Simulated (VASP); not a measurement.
# LaAg (Pm-3m) in VASP: single point with PBEsol

Aim: the single point of LaAg with PBEsol.

Everything below comes from runs of VASP 6.6.1. Logs are shortened: lines on timing, memory, paths and dates and some standing lists are left out, and cuts for length are marked.

## Step 1: The structure

The structure is cubic, space group Pm-3m (No. 221). The conventional cell has a = 3.760 Å, b = 3.760 Å, c = 3.760 Å, α = 90.00°, β = 90.00°, γ = 90.00°. La (site symmetry m-3m) is surrounded by 8 Ag at 3.26 Å. Ag (site symmetry m-3m) has 8 La at 3.26 Å as nearest neighbours.

## Step 2: Single point, PBEsol

Input file INCAR:

```
PREC = Accurate ; ENCUT = 520
EDIFF = 1E-6 ; ISMEAR = 0
SIGMA = 0.1 ; LREAL = F
LASPH = T ; NELM = 100
ALGO = Normal ; ISIF = 2
LWAVE = F ; LCHARG = F
GGA = PS ; NBANDS = 18
```

Input file KPOINTS:

```
regular mesh
0
Gamma
  7 7 7
```

Input file POSCAR:

```
LaAg
1.0
    3.7600000000      0.0000000000      0.0000000000
    0.0000000000      3.7600000000      0.0000000000
    0.0000000000      0.0000000000      3.7600000000
La Ag
1 1
Direct
    0.5000000000      0.5000000000      0.5000000000
    0.0000000000      0.0000000000      0.0000000000
```

Potentials or basis: VASP PAW PBE potentials, release 64 (La, Ag).

On the command line:

```
> cat potpaw_PBE.64/La/POTCAR potpaw_PBE.64/Ag/POTCAR > POTCAR
> mpirun -np 1 vasp_std > vasp.out
```

OUTCAR:

```text
PREC = Accurate
   ENCUT = 520
   EDIFF = 1E-6
   ISMEAR = 0
   LREAL = F
   LASPH = T
   NELM = 100
   ISIF = 2
   GGA = PS

 ion  position               nearest neighbor table
   1  0.500  0.500  0.500-   2 3.26   2 3.26   2 3.26   2 3.26   2 3.26   2 3.26   2 3.26   2 3.26

   2  0.000  0.000  0.000-   1 3.26   1 3.26   1 3.26   1 3.26   1 3.26   1 3.26   1 3.26   1 3.26

  LATTYP: Found a simple cubic cell.
 ALAT       =     3.7600000000

  Lattice vectors:

 A1 = (   3.7600000000,   0.0000000000,   0.0000000000)
 A2 = (   0.0000000000,   3.7600000000,   0.0000000000)
 A3 = (   0.0000000000,   0.0000000000,   3.7600000000)

Analysis of symmetry for initial positions (statically):
=====================================================================
 Subroutine PRICEL returns:
 Original cell was already a primitive cell.

 Routine SETGRP: Setting up the symmetry group for a
 simple cubic supercell.

 Subroutine GETGRP returns: Found 48 space group operations
 (whereof 48 operations were pure point group operations)
 out of a pool of 48 trial point group operations.

The static configuration has the point symmetry O_h .

Analysis of symmetry for dynamics (positions and initial velocities):
=====================================================================
 Subroutine PRICEL returns:
 Original cell was already a primitive cell.

 Routine SETGRP: Setting up the symmetry group for a
 simple cubic supercell.

 Subroutine GETGRP returns: Found 48 space group operations
 (whereof 48 operations were pure point group operations)
 out of a pool of 48 trial point group operations.

The dynamic configuration has the point symmetry O_h .

 Subroutine INISYM returns: Found 48 space group operations
 (whereof 48 operations are pure point group operations),
 and found     1 'primitive' translations

----------------------------------------------------------------------------------------

                                     Primitive cell

  volume of cell :      53.1574

  direct lattice vectors                    reciprocal lattice vectors
     3.760000000  0.000000000  0.000000000     0.265957447  0.000000000  0.000000000
     0.000000000  3.760000000  0.000000000     0.000000000  0.265957447  0.000000000
     0.000000000  0.000000000  3.760000000     0.000000000  0.000000000  0.265957447

  length of vectors
[... 75 lines left out ...]
   ENCUT  =  520.0 eV  38.22 Ry    6.18 a.u.   6.99  6.99  6.99*2*pi/ulx,y,z
   NELM   =    100;   NELMIN=  2; NELMDL= -5     # of ELM steps
   EDIFF  = 0.1E-05   stopping-criterion for ELM
   LREAL  =      F    real-space projection
   EDIFFG = 0.1E-04   stopping-criterion for IOM
   NSW    =      0    number of steps for IOM
   IBRION =     -1    ionic relax: 0-MD 1-quasi-New 2-CG
   NFREE  =      0    steps in history (QN), initial steepest desc. (CG)
   ISIF   =      2    stress and relaxation
   ISYM   =      2    0-nonsym 1-usesym 2-fastsym
   POTIM  = 0.5000    time-step for ionic-motion
   TEBEG  =    0.0;   TEEND  =   0.0 temperature during run
   PSTRESS=    0.0 pullay stress
   NELECT =      22.0000    total number of electrons
   NUPDOWN=      -1.0000    fix difference up-down
   EMIN   =  10.00;   EMAX   =-10.00  energy-range for DOS
   EFERMI =   0.00;   METHOD = LEGACY
   ISMEAR =     0;   SIGMA  =   0.10  broadening in eV -4-tet -1-fermi 0-gaus
   EFERMI_NEDOS =   21; number of points for ismear=-14 and -15
   IALGO  =     38    algorithm
   IMIX   =      4    mixing-type and parameters
     AMIX     =   0.40;   BMIX     =  1.00
     AMIX_MAG =   1.60;   BMIX_MAG =  1.00
  volume/ion in A,a.u.               =      26.58       179.36
  Fermi-wavevector in a.u.,A,eV,Ry     =   1.220004  2.305473 20.251040  1.488409
  Thomas-Fermi vector in A             =   2.355236
   LORBIT       =      0    0 simple, 1 ext, 2 COOP (PROOUT), +10 PAW based schemes
   GGA     = PS    functional components
   LHFCALC =     F    Hartree Fock is set to
   AEXX    =    0.0000 exact exchange contribution
   IVDW    =     0    specifies the selected vdW correction
   LEPSILON=     F    determine dielectric tensor
   LRPA    =     F    only Hartree local field effects (RPA)
 non-spin polarized calculation
 Gauss-broadening in eV      SIGMA  =   0.10
  energy-cutoff  :      520.00
  volume of cell :       53.16
 maximum number of plane-waves:      1442
 NGX is ok and might be reduce to    28
   NGX = 13   NGY = 13   NGZ = 13

 number of electron      21.9999985 magnetization

 Free energy of the ion-electron system (eV)
  ---------------------------------------------------
  ext. energy  EPLUGINS =         0.00000000
  ---------------------------------------------------
  free energy    TOTEN  =        -9.09523656 eV

  energy without entropy =       -9.08273961  energy(sigma->0) =       -9.08898809

 E-fermi :   8.3241     XC(G=0): -10.6531

 val. band max:        8.2751601254   @ k =   0.2857   0.2857   0.2857
 cond. band min:       8.3647113297   @ k =   0.2857   0.0000   0.0000
 fundamental gap:      0.0895512043
 Fermi energy:         8.3241101322

 k-point     1 :       0.0000    0.0000    0.0000
  band No.  band energies     occupation
      1     -24.7283      2.00000
      2      -8.0690      2.00000
      3      -8.0690      2.00000
      4      -8.0690      2.00000
      5       2.9287      2.00000
      6       2.9287      2.00000
[... 397 lines left out ...]
      5       3.4278      2.00000
      6       3.5147      2.00000
[... 10 lines left out ...]
     17      10.2974      0.00000
     18      10.3138      0.00000

------------------------ aborting loop because EDIFF is reached ----------------------------------------

  FORCE on cell =-STRESS in cart. coord.  units (eV):
  Direction    XX          YY          ZZ          XY          YZ          ZX
  --------------------------------------------------------------------------------------
  -------------------------------------------------------------------------------------
  Total       -0.1693927     -0.1693927     -0.1693927     -0.0000000      0.0000000     -0.0000000
  in kB       -5.1055398     -5.1055398     -5.1055398     -0.0000000      0.0000000     -0.0000000
  external PRESSURE =      -5.1055398 kB  Pullay stress =       0.0000000 kB

 VOLUME and BASIS-vectors are now :
 -----------------------------------------------------------------------------
  energy-cutoff  :      520.00
  volume of cell :       53.16
      direct lattice vectors                 reciprocal lattice vectors
     3.760000000  0.000000000  0.000000000     0.265957447  0.000000000  0.000000000
     0.000000000  3.760000000  0.000000000     0.000000000  0.265957447  0.000000000
     0.000000000  0.000000000  3.760000000     0.000000000  0.000000000  0.265957447

 POSITION                                       TOTAL-FORCE (eV/Angst)
 -----------------------------------------------------------------------------------
      1.88000      1.88000      1.88000         0.000000      0.000000      0.000000
      0.00000      0.00000      0.00000         0.000000      0.000000      0.000000
 -----------------------------------------------------------------------------------
    total drift:                               -0.000000      0.000000      0.000000

  FREE ENERGIE OF THE ION-ELECTRON SYSTEM (eV)
  ---------------------------------------------------
  free  energy   TOTEN  =        -9.0952365616 eV

  energy  without entropy=       -9.0827396105  energy(sigma->0) =       -9.08898809
```

OSZICAR:

```text
N       E                     dE             d eps       ncg     rms          rms(c)
DAV:   1     0.154896164198E+03    0.15490E+03   -0.91980E+03   800   0.178E+03
DAV:   2     0.104154885686E+02   -0.14448E+03   -0.13419E+03   856   0.244E+02
DAV:   3    -0.865550165592E+01   -0.19071E+02   -0.17857E+02  1060   0.115E+02
DAV:   4    -0.100820689423E+02   -0.14266E+01   -0.13928E+01  1328   0.249E+01
DAV:   5    -0.101186931657E+02   -0.36624E-01   -0.36581E-01   998   0.336E+00    0.706E+00
DAV:   6    -0.929247873550E+01    0.82621E+00   -0.11864E+01  1162   0.261E+01    0.452E+00
DAV:   7    -0.911882224775E+01    0.17366E+00   -0.11152E+00  1144   0.812E+00    0.138E+00
DAV:   8    -0.910052532211E+01    0.18297E-01   -0.17471E-01  1270   0.275E+00    0.548E-01
DAV:   9    -0.909538202010E+01    0.51433E-02   -0.20515E-02  1134   0.115E+00    0.134E-01
DAV:  10    -0.909520177065E+01    0.18025E-03   -0.17956E-03  1304   0.341E-01    0.249E-02
DAV:  11    -0.909522185377E+01   -0.20083E-04   -0.11069E-04  1280   0.656E-02    0.195E-02
DAV:  12    -0.909523691922E+01   -0.15065E-04   -0.10096E-04  1136   0.737E-02    0.121E-02
DAV:  13    -0.909523567043E+01    0.12488E-05   -0.17852E-05  1290   0.382E-02    0.460E-03
DAV:  14    -0.909523656158E+01   -0.89115E-06   -0.68250E-06  1076   0.160E-02
   1 F= -.90952366E+01 E0= -.90889881E+01  d E =-.124970E-01
```

Run time: 14 s. Hardware: 1 thread of Intel Xeon Platinum 8488C (Sapphire Rapids), shared host; peak memory 0.18 GiB.

What came out:

| Quantity | Value |
| --- | --- |
| Free energy | -9.0952 eV |
| Pressure | -0.5 GPa |
| Band gap on the k mesh | none (metal or under the smearing width) |

Levels at points of the mesh, in eV from the Fermi level:
```
           k point  band 7  band 8  band 9  band 10  band 11  band 12  band 13  band 14  band 15  band 16
(0.00, 0.00, 0.00)   -5.35   -4.73   -4.73    -4.73     0.13     0.13     1.66     1.66     1.66     1.68
```

Caveat: the PAW data sets were made with another functional, which shifts forces and pressure a little. The run has no spin-orbit coupling, so splittings on La are missing.
